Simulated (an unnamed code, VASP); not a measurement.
# Ca5Ga6O14 (Cmc2_1): VASP beside the unnamed code

Wanted: the spread between two codes on one cell, functional and k mesh. Of the first pair: The structure shown is the start of the unnamed-code relaxation below; VASP solves that cell, so the two are compared at the walk's first step.

Main program and level: unnamed code; plane waves, with VASP 6.6.1 beside it; r2SCAN.

**1. The structure**

The cell holds 50 atoms: 10 Ca, 12 Ga and 28 O. Its edges and angles: a = 8.145 Å, b = 8.145 Å, c = 10.597 Å, α = 90.0°, β = 90.0°, γ = 88.9°.

**2. The unnamed code: relaxation, r2SCAN**

The unnamed code runs on its PAW soft_1 files.

The two programs are compared at the cell with which this relaxation starts, whose forces are those of its first step.

Contents of input.yaml:

```yaml
crystal:
  lattice:
    - [5.814889, -5.702638, 0.0]
    - [5.814889, 5.702638, 0.0]
    - [0.0, 0.0, 10.597123]
  atoms:
    - { symbol: Ca, position: [0.941138, 0.741792, 0.750318] }
    - { symbol: Ca, position: [0.058862, 0.258208, 0.250318] }
    - { symbol: Ca, position: [0.741792, 0.941138, 0.250318] }
    - { symbol: Ca, position: [0.258208, 0.058862, 0.750318] }
    - { symbol: Ca, position: [0.958036, 0.327947, 0.797957] }
    - { symbol: Ca, position: [0.041964, 0.672053, 0.297957] }
    - { symbol: Ca, position: [0.327947, 0.958036, 0.297957] }
    - { symbol: Ca, position: [0.672053, 0.041964, 0.797957] }
    - { symbol: Ca, position: [0.52701, 0.47299, 0.752512] }
    - { symbol: Ca, position: [0.47299, 0.52701, 0.252512] }
    - { symbol: Ga, position: [0.211179, 0.502161, 0.990338] }
    - { symbol: Ga, position: [0.788821, 0.497839, 0.490338] }
    - { symbol: Ga, position: [0.497839, 0.788821, 0.990338] }
    - { symbol: Ga, position: [0.502161, 0.211179, 0.490338] }
    - { symbol: Ga, position: [0.299922, 0.700078, 0.556244] }
    - { symbol: Ga, position: [0.700078, 0.299922, 0.056244] }
    - { symbol: Ga, position: [0.000437, 0.999563, 0.533079] }
    - { symbol: Ga, position: [0.999563, 0.000437, 0.033079] }
    - { symbol: Ga, position: [0.159174, 0.35226, 0.521447] }
    - { symbol: Ga, position: [0.840826, 0.64774, 0.021447] }
    - { symbol: Ga, position: [0.35226, 0.159174, 0.021447] }
    - { symbol: Ga, position: [0.64774, 0.840826, 0.521447] }
    - { symbol: O, position: [0.701856, 0.298144, 0.882766] }
    - { symbol: O, position: [0.298144, 0.701856, 0.382766] }
    - { symbol: O, position: [0.500822, 0.748588, 0.630671] }
    - { symbol: O, position: [0.499178, 0.251412, 0.130671] }
    - { symbol: O, position: [0.748588, 0.500822, 0.130671] }
    - { symbol: O, position: [0.251412, 0.499178, 0.630671] }
    - { symbol: O, position: [0.989024, 0.010976, 0.861782] }
    - { symbol: O, position: [0.010976, 0.989024, 0.361782] }
    - { symbol: O, position: [0.488578, 0.189985, 0.662768] }
    - { symbol: O, position: [0.511422, 0.810015, 0.162768] }
    - { symbol: O, position: [0.189985, 0.488578, 0.162768] }
    - { symbol: O, position: [0.810015, 0.511422, 0.662768] }
    - { symbol: O, position: [0.853233, 0.146767, 0.121453] }
    - { symbol: O, position: [0.146767, 0.853233, 0.621453] }
    - { symbol: O, position: [0.807853, 0.939306, 0.620481] }
    - { symbol: O, position: [0.192147, 0.060694, 0.120481] }
    - { symbol: O, position: [0.939306, 0.807853, 0.120481] }
    - { symbol: O, position: [0.060694, 0.192147, 0.620481] }
    - { symbol: O, position: [0.293766, 0.236582, 0.406807] }
    - { symbol: O, position: [0.706234, 0.763418, 0.906807] }
    - { symbol: O, position: [0.236582, 0.293766, 0.906807] }
    - { symbol: O, position: [0.763418, 0.706234, 0.406807] }
    - { symbol: O, position: [0.991761, 0.434864, 0.414759] }
    - { symbol: O, position: [0.008239, 0.565136, 0.914759] }
    - { symbol: O, position: [0.434864, 0.991761, 0.914759] }
    - { symbol: O, position: [0.565136, 0.008239, 0.414759] }
    - { symbol: O, position: [0.612612, 0.387388, 0.42447] }
    - { symbol: O, position: [0.387388, 0.612612, 0.92447] }
basis:
  ecutwfc: 500
  xc_grid: 2
hamiltonian:
  xc: r2scan
  pseudopotentials: { kind: paw, paw: { folder: soft_1 } }
kpoints:
  mp_grid: { grid: [4, 4, 3] }
scf:
  occupations: { method: fermi_dirac, width: 0.01 }
  max_iter: 150
output:
  forces: true
  stress: true
relax:
  f_tol: 0.01
  max_steps: 60
  cell: {}
checkpoint:
  write: "../r2scan.run"
  compress: false
  write_wavefunctions: false
  write_every: 100000
```

Started as:

```bash
> dft run input.yaml --threads 4 --pin off --max-ram 6594MiB --backend cpu --events-out ev --progress --plain --runs-dir out
```

Numbers of over 12 decimals in the logs are rounded to 6 here.

Output:

```text
Engine: dft, aarch64-unknown-linux-gnu
Pseudopotentials: kind: paw
Pseudopotential: Ca, paw, valence charge 10, recommended cutoff 500 eV (meta_gga), soft_1/Ca.paw
Pseudopotential: Ga, paw, valence charge 13, recommended cutoff 500 eV (meta_gga), soft_1/Ga.paw
Pseudopotential: O, paw, valence charge 6, recommended cutoff 500 eV (meta_gga), soft_1/O.paw
Functional definition: r2SCAN
  parameter k0 = 0.174
  parameter k1 = 0.065
  parameter a1 = 4.9479
  exchange = r2scan_x(k0 = k0, k1 = k1, a1 = a1)
  correlation = r2scan_c
Crystal: 50 atoms, lattice volume = 702.806 Å³
Basis set: ecut = 500 eV, 17879 PW (Γ), exchange–correlation on 120×120×160 points (8 copies of the dense FFT grid, shifted against one another)
Bands: 262, of which v1, the nominal top of the filled ones, is band 212 counted from 1 (211 counted from 0)
Symmetry: 4 space group operations
Space group: Cmc21 (ITA 36), of the structure as read, at distance tolerance 8.9e-5 Å
k-points: 14 of 48 (time reversal used)
Non-local potential: Ca, projectors of the file, l = 0: 3, l = 1: 2, l = 2: 2
Non-local potential: Ga, projectors of the file, l = 0: 2, l = 1: 2, l = 2: 3, l = 3: 1
Non-local potential: O, projectors of the file, l = 0: 2, l = 1: 2, l = 2: 1
PAW form: soft (Blöchl's): semilocal exchange-correlation on the pseudo side does not see the compensation charge
PAW frozen core: Ca, regenerated for the run's functional (the file was generated under x = pbe(κ = 0.804, μ = 0.219515), c = pbe(β = 0.066725))
PAW frozen core: Ga, regenerated for the run's functional (the file was generated under x = pbe(κ = 0.804, μ = 0.219515), c = pbe(β = 0.066725))
PAW frozen core: O, regenerated for the run's functional (the file was generated under x = pbe(κ = 0.804, μ = 0.219515), c = pbe(β = 0.066725))
PAW one-centre angular grid: Ca, 302 points (default); XC on 160 Gauss nodes
PAW one-centre angular grid: Ga, 590 points (default); XC on 160 Gauss nodes
PAW one-centre angular grid: O, 302 points (default); XC on 160 Gauss nodes
Initial density: superposition of atomic densities (chi_scale 0.1, normalization cell, long waves kept (reshape's long-wave potential 0.13 eV rms))
Initial wavefunctions: pseudopotential atomic-orbital guess
Functional: x = r2scan, c = r2scan; τ floored in thin density (d = 2e-4 eV/Å³)
SCF iter   1: F=—  HF=-79690.333827 eV  |F-HF|=—  |Δ(HF+E_count)|=         —  Δρ=8.96e-2  dr2=5.05e1  dr2_τ=1.87e0  ethr=3.10e-3  ⟨swp⟩=7.4  Hψ=15711  notcnv=0  defer=354
preconditioner: auto → Resta (q_TF=auto, 2.508 Å⁻¹)  ε∞=3.9  [insulator: Δε(μ)=3.067 eV  Ē_g=16.499 eV  σ=0.010 eV  W_gap=1.00  n_scr=204 (ndim 8)  ℏωp=28.2 eV  f_vac=0.005  D(μ)=0.00/eV (n_scr^D=0)  ε∞_Penn≈3.9]
SCF iter   2: F=—  HF=-79679.236705 eV  |F-HF|=—  |Δ(HF+E_count)|=    1.11e1  Δρ=4.36e-2  dr2=1.40e1  dr2_τ=2.92e-1  ethr=3.10e-3  ⟨swp⟩=3.1  Hψ=7342  notcnv=0  defer=627
SCF iter   3: F=—  HF=-79677.393931 eV  |F-HF|=—  |Δ(HF+E_count)|=    1.84e0  Δρ=1.74e-2  dr2=1.76e0  dr2_τ=1.74e-1  ethr=3.10e-3  ⟨swp⟩=4.9  Hψ=9623  notcnv=0  defer=398
automatic band count: iteration 3 solves 246 bands in place of 262: the levels show a gap, and the empty bands left out lie too high to hold charge; the band table lists the bands solved (type scf.n_extra_bands for more)
SCF iter   4: F=—  HF=-79676.861376 eV  |F-HF|=—  |Δ(HF+E_count)|=   5.33e-1  Δρ=5.59e-3  dr2=2.52e-1  dr2_τ=1.11e-2  ethr=4.14e-4  ⟨swp⟩=3.3  Hψ=5661  notcnv=0  defer=402
SCF iter   5: F=—  HF=-79676.895189 eV  |F-HF|=—  |Δ(HF+E_count)|=   3.38e-2  Δρ=1.77e-3  dr2=2.35e-2  dr2_τ=1.92e-3  ethr=5.95e-5  ⟨swp⟩=3.4  Hψ=5622  notcnv=0  defer=404
SCF iter   6: F=—  HF=-79676.900355 eV  |F-HF|=—  |Δ(HF+E_count)|=   5.17e-3  Δρ=1.39e-3  dr2=1.06e-2  dr2_τ=1.19e-3  ethr=5.54e-6  ⟨swp⟩=3.1  Hψ=5597  notcnv=0  defer=404
SCF iter   7: F=—  HF=-79676.898510 eV  |F-HF|=—  |Δ(HF+E_count)|=   1.85e-3  Δρ=2.61e-4  dr2=5.64e-4  dr2_τ=3.04e-5  ethr=2.51e-6  ⟨swp⟩=2.2  Hψ=5588  notcnv=0  defer=405
SCF iter   8: F=—  HF=-79676.898860 eV  |F-HF|=—  |Δ(HF+E_count)|=   3.50e-4  Δρ=1.39e-4  dr2=1.16e-4  dr2_τ=9.93e-6  ethr=1.33e-7  ⟨swp⟩=2.0  Hψ=5270  notcnv=0  defer=405
SCF iter   9: F=—  HF=-79676.898837 eV  |F-HF|=—  |Δ(HF+E_count)|=   2.29e-5  Δρ=4.03e-5  dr2=1.02e-5  dr2_τ=1.02e-6  ethr=2.74e-8  ⟨swp⟩=2.0  Hψ=5447  notcnv=0  defer=405
SCF iter  10: F=—  HF=-79676.898461 eV  |F-HF|=—  |Δ(HF+E_count)|=   3.76e-4  Δρ=1.38e-5  dr2=1.44e-6  dr2_τ=1.05e-7  ethr=2.41e-9  ⟨swp⟩=2.0  Hψ=5768  notcnv=0  defer=405
SCF iter  11: F=—  HF=-79676.898461 eV  |F-HF|=—  |Δ(HF+E_count)|=   7.82e-7  Δρ=1.21e-5  dr2=8.28e-7  dr2_τ=8.44e-8  ethr=3.40e-10  ⟨swp⟩=2.0  Hψ=5447  notcnv=0  defer=405
SCF iter  12: F=-79676.898461 eV  HF=-79676.898461 eV  |F-HF|=1.16e-8  |Δ(HF+E_count)|=   1.98e-7  Δρ=2.17e-6  dr2=3.53e-8  dr2_τ=2.76e-9  ethr=2.36e-11  ⟨swp⟩=2.0  Hψ=11846  notcnv=0
[...]
SCF converged after 6 iterations
Free energy (F): -79677.279951 eV
Harris-Foulkes:  -79677.279951 eV  (|F-HF|=1.46e-11)
Internal energy: -79677.279951 eV  (E = F + TS)
E sigma→0 (E₀):  -79677.279951 eV
Fermi energy:    7.560107 eV
--- Per-component energies (eV) ---
  E_band       = -2351.690116
  E_kinetic    = 8649.340063
  E_local      = -36404.182038  (includes V_loc(G=0)·N_el)
  E_nonlocal   = 1320.154041
  E_hartree    = 18155.088422
  E_xc         = -3952.617500
  E_vxc        = -5362.021294  (∫ρ·V_xc dr)
  E_paw        = -37504.445054  (= ΣΔE_a)
  E_vpaw       = -7196.011775  (= ΣTr[D̂ρ^β])
  E_aug_tail   = 0.008001  (compensation charges beyond the density's cutoff)
  E_vtau       = 330.847272  (kinetic-family band-sum trace: ∫τ·v_τ [+ j·A + Jᵃ·Aᵃ] dr)
  E_ewald      = -29929.688095
  E_core_change = -10.937791  (= ΣΔE_core)
  E_smearing   = -0.000000  (= −TS)
  E_closure    = -0.000000  (closes the sum)
  Σ components = -79677.279951   (vs F -79677.279951, Δ=0.00e0)
--- Forces (eV/Å), atoms counted from 1 ---
  atom   1  Ca     0.00228197     0.00130592     0.00042703
  atom   2  Ca    -0.00228197    -0.00130592     0.00042703
  atom   3  Ca     0.00228197    -0.00130592     0.00042703
  atom   4  Ca    -0.00228197     0.00130592     0.00042703
  atom   5  Ca    -0.00019797    -0.00255373    -0.00051722
  atom   6  Ca     0.00019797     0.00255373    -0.00051722
  atom   7  Ca    -0.00019797     0.00255373    -0.00051722
  atom   8  Ca     0.00019797    -0.00255373    -0.00051722
  atom   9  Ca     0.00000000    -0.00013615    -0.00007294
  atom  10  Ca     0.00000000     0.00013615    -0.00007294
  atom  11  Ga    -0.00044416    -0.00035064    -0.00052557
  atom  12  Ga     0.00044416     0.00035064    -0.00052557
  atom  13  Ga     0.00044416    -0.00035064    -0.00052557
  atom  14  Ga    -0.00044416     0.00035064    -0.00052557
  atom  15  Ga     0.00000000     0.00086819     0.00005726
  atom  16  Ga     0.00000000    -0.00086819     0.00005726
  atom  17  Ga     0.00000000     0.00102625    -0.00053431
  atom  18  Ga     0.00000000    -0.00102625    -0.00053431
  atom  19  Ga    -0.00170057    -0.00078988     0.00071415
  atom  20  Ga     0.00170057     0.00078988     0.00071415
  atom  21  Ga    -0.00170057     0.00078988     0.00071415
  atom  22  Ga     0.00170057    -0.00078988     0.00071415
  atom  23  O      0.00000000     0.00098273     0.00019461
  atom  24  O      0.00000000    -0.00098273     0.00019461
[...]
atom  43  O      0.00018179     0.00009355     0.00019067
  atom  44  O     -0.00018179    -0.00009355     0.00019067
  atom  45  O      0.00014868     0.00055820    -0.00012308
  atom  46  O     -0.00014868    -0.00055820    -0.00012308
  atom  47  O      0.00014868    -0.00055820    -0.00012308
  atom  48  O     -0.00014868     0.00055820    -0.00012308
  atom  49  O      0.00000000     0.00096640     0.00007080
  atom  50  O      0.00000000    -0.00096640     0.00007080
  max |Σ_I F_I| component: 1.00e-3 eV/Å
--- Stress (GPa, compression-positive) ---
        0.006617       0.000000       0.000000
        0.000000       0.003291       0.000000
        0.000000       0.000000       0.010381
  P = ⅓ Tr σ = 0.0068 GPa (0.068 kbar)
--- Relaxed structure (6 steps of the walk, 6 accepted, 1 SCFs on fresh bases) ---
  F+E_penalty+E_count = -79677.27995072 eV   max|allowed force component| = 2.554e-3 eV/Å   (the final SCF, on the basis selected at the relaxed cell)
  cell:  # Å, volume = 677.9056 Å³
    - [5.745186, -5.633990, 0.0]
    - [5.745186, 5.633990, 0.0]
    - [0.0, 0.0, 10.471744]
  atoms:
    - { symbol: Ca, position: [0.941550, 0.741145, 0.750127] }
    - { symbol: Ca, position: [0.058450, 0.258855, 0.250127] }
    - { symbol: Ca, position: [0.741145, 0.941550, 0.250127] }
    - { symbol: Ca, position: [0.258855, 0.058450, 0.750127] }
    - { symbol: Ca, position: [0.958720, 0.326599, 0.797991] }
    - { symbol: Ca, position: [0.041280, 0.673401, 0.297991] }
    - { symbol: Ca, position: [0.326599, 0.958720, 0.297991] }
    - { symbol: Ca, position: [0.673401, 0.041280, 0.797991] }
    - { symbol: Ca, position: [0.526832, 0.473168, 0.752806] }
    - { symbol: Ca, position: [0.473168, 0.526832, 0.252806] }
    - { symbol: Ga, position: [0.210982, 0.501645, 0.989849] }
    - { symbol: Ga, position: [0.789018, 0.498355, 0.489849] }
    - { symbol: Ga, position: [0.498355, 0.789018, 0.989849] }
    - { symbol: Ga, position: [0.501645, 0.210982, 0.489849] }
    - { symbol: Ga, position: [0.300363, 0.699637, 0.557610] }
    - { symbol: Ga, position: [0.699637, 0.300363, 0.057610] }
    - { symbol: Ga, position: [0.000288513, 0.999711, 0.532627] }
    - { symbol: Ga, position: [0.999711, 0.000288513, 0.032627] }
    - { symbol: Ga, position: [0.159074, 0.353042, 0.521480] }
    - { symbol: Ga, position: [0.840926, 0.646958, 0.021480] }
    - { symbol: Ga, position: [0.353042, 0.159074, 0.021480] }
    - { symbol: Ga, position: [0.646958, 0.840926, 0.521480] }
    - { symbol: O, position: [0.700475, 0.299525, 0.884151] }
    - { symbol: O, position: [0.299525, 0.700475, 0.384151] }
    - { symbol: O, position: [0.500797, 0.749815, 0.632150] }
    - { symbol: O, position: [0.499203, 0.250185, 0.132150] }
    - { symbol: O, position: [0.749815, 0.500797, 0.132150] }
    - { symbol: O, position: [0.250185, 0.499203, 0.632150] }
    - { symbol: O, position: [0.988347, 0.011653, 0.860939] }
    - { symbol: O, position: [0.011653, 0.988347, 0.360939] }
    - { symbol: O, position: [0.488629, 0.189804, 0.662341] }
    - { symbol: O, position: [0.511371, 0.810196, 0.162341] }
    - { symbol: O, position: [0.189804, 0.488629, 0.162341] }
    - { symbol: O, position: [0.810196, 0.511371, 0.662341] }
    - { symbol: O, position: [0.853399, 0.146601, 0.119853] }
    - { symbol: O, position: [0.146601, 0.853399, 0.619853] }
    - { symbol: O, position: [0.807935, 0.939519, 0.619142] }
    - { symbol: O, position: [0.192065, 0.060481, 0.119142] }
    - { symbol: O, position: [0.939519, 0.807935, 0.119142] }
    - { symbol: O, position: [0.060481, 0.192065, 0.619142] }
    - { symbol: O, position: [0.293499, 0.237553, 0.406745] }
    - { symbol: O, position: [0.706501, 0.762447, 0.906745] }
    - { symbol: O, position: [0.237553, 0.293499, 0.906745] }
    - { symbol: O, position: [0.762447, 0.706501, 0.406745] }
    - { symbol: O, position: [0.991912, 0.435802, 0.415368] }
    - { symbol: O, position: [0.00808777, 0.564198, 0.915368] }
    - { symbol: O, position: [0.435802, 0.991912, 0.915368] }
    - { symbol: O, position: [0.564198, 0.00808777, 0.415368] }
    - { symbol: O, position: [0.613103, 0.386897, 0.425026] }
    - { symbol: O, position: [0.386897, 0.613103, 0.925026] }
```

It took 15 min on 4 threads of Arm Neoverse V2, shared host; peak memory 5.4 GiB.

Reading the cycles: dr2 is the Hartree energy of the density residual (eV), the measure of convergence; HF is the Harris–Foulkes estimate of the energy, which meets the free energy F at convergence.

(Part 1 of 2 ends here.)

[Lines on the potential files, build, host, timing and source positions are cut from VASP's logs without a mark.]

[Logs are printed without paths, hosts, clocks, repeated set-up lines and the standing remarks that a program may print on its own settings, such as how far it seeks lower states.]

[Hosts, paths, dates, database ids (printed as entryN), source tags and the programs' standing remarks are cut or masked in the printed files.]

[VASP runs that did not converge can be left out without a line of their own.]
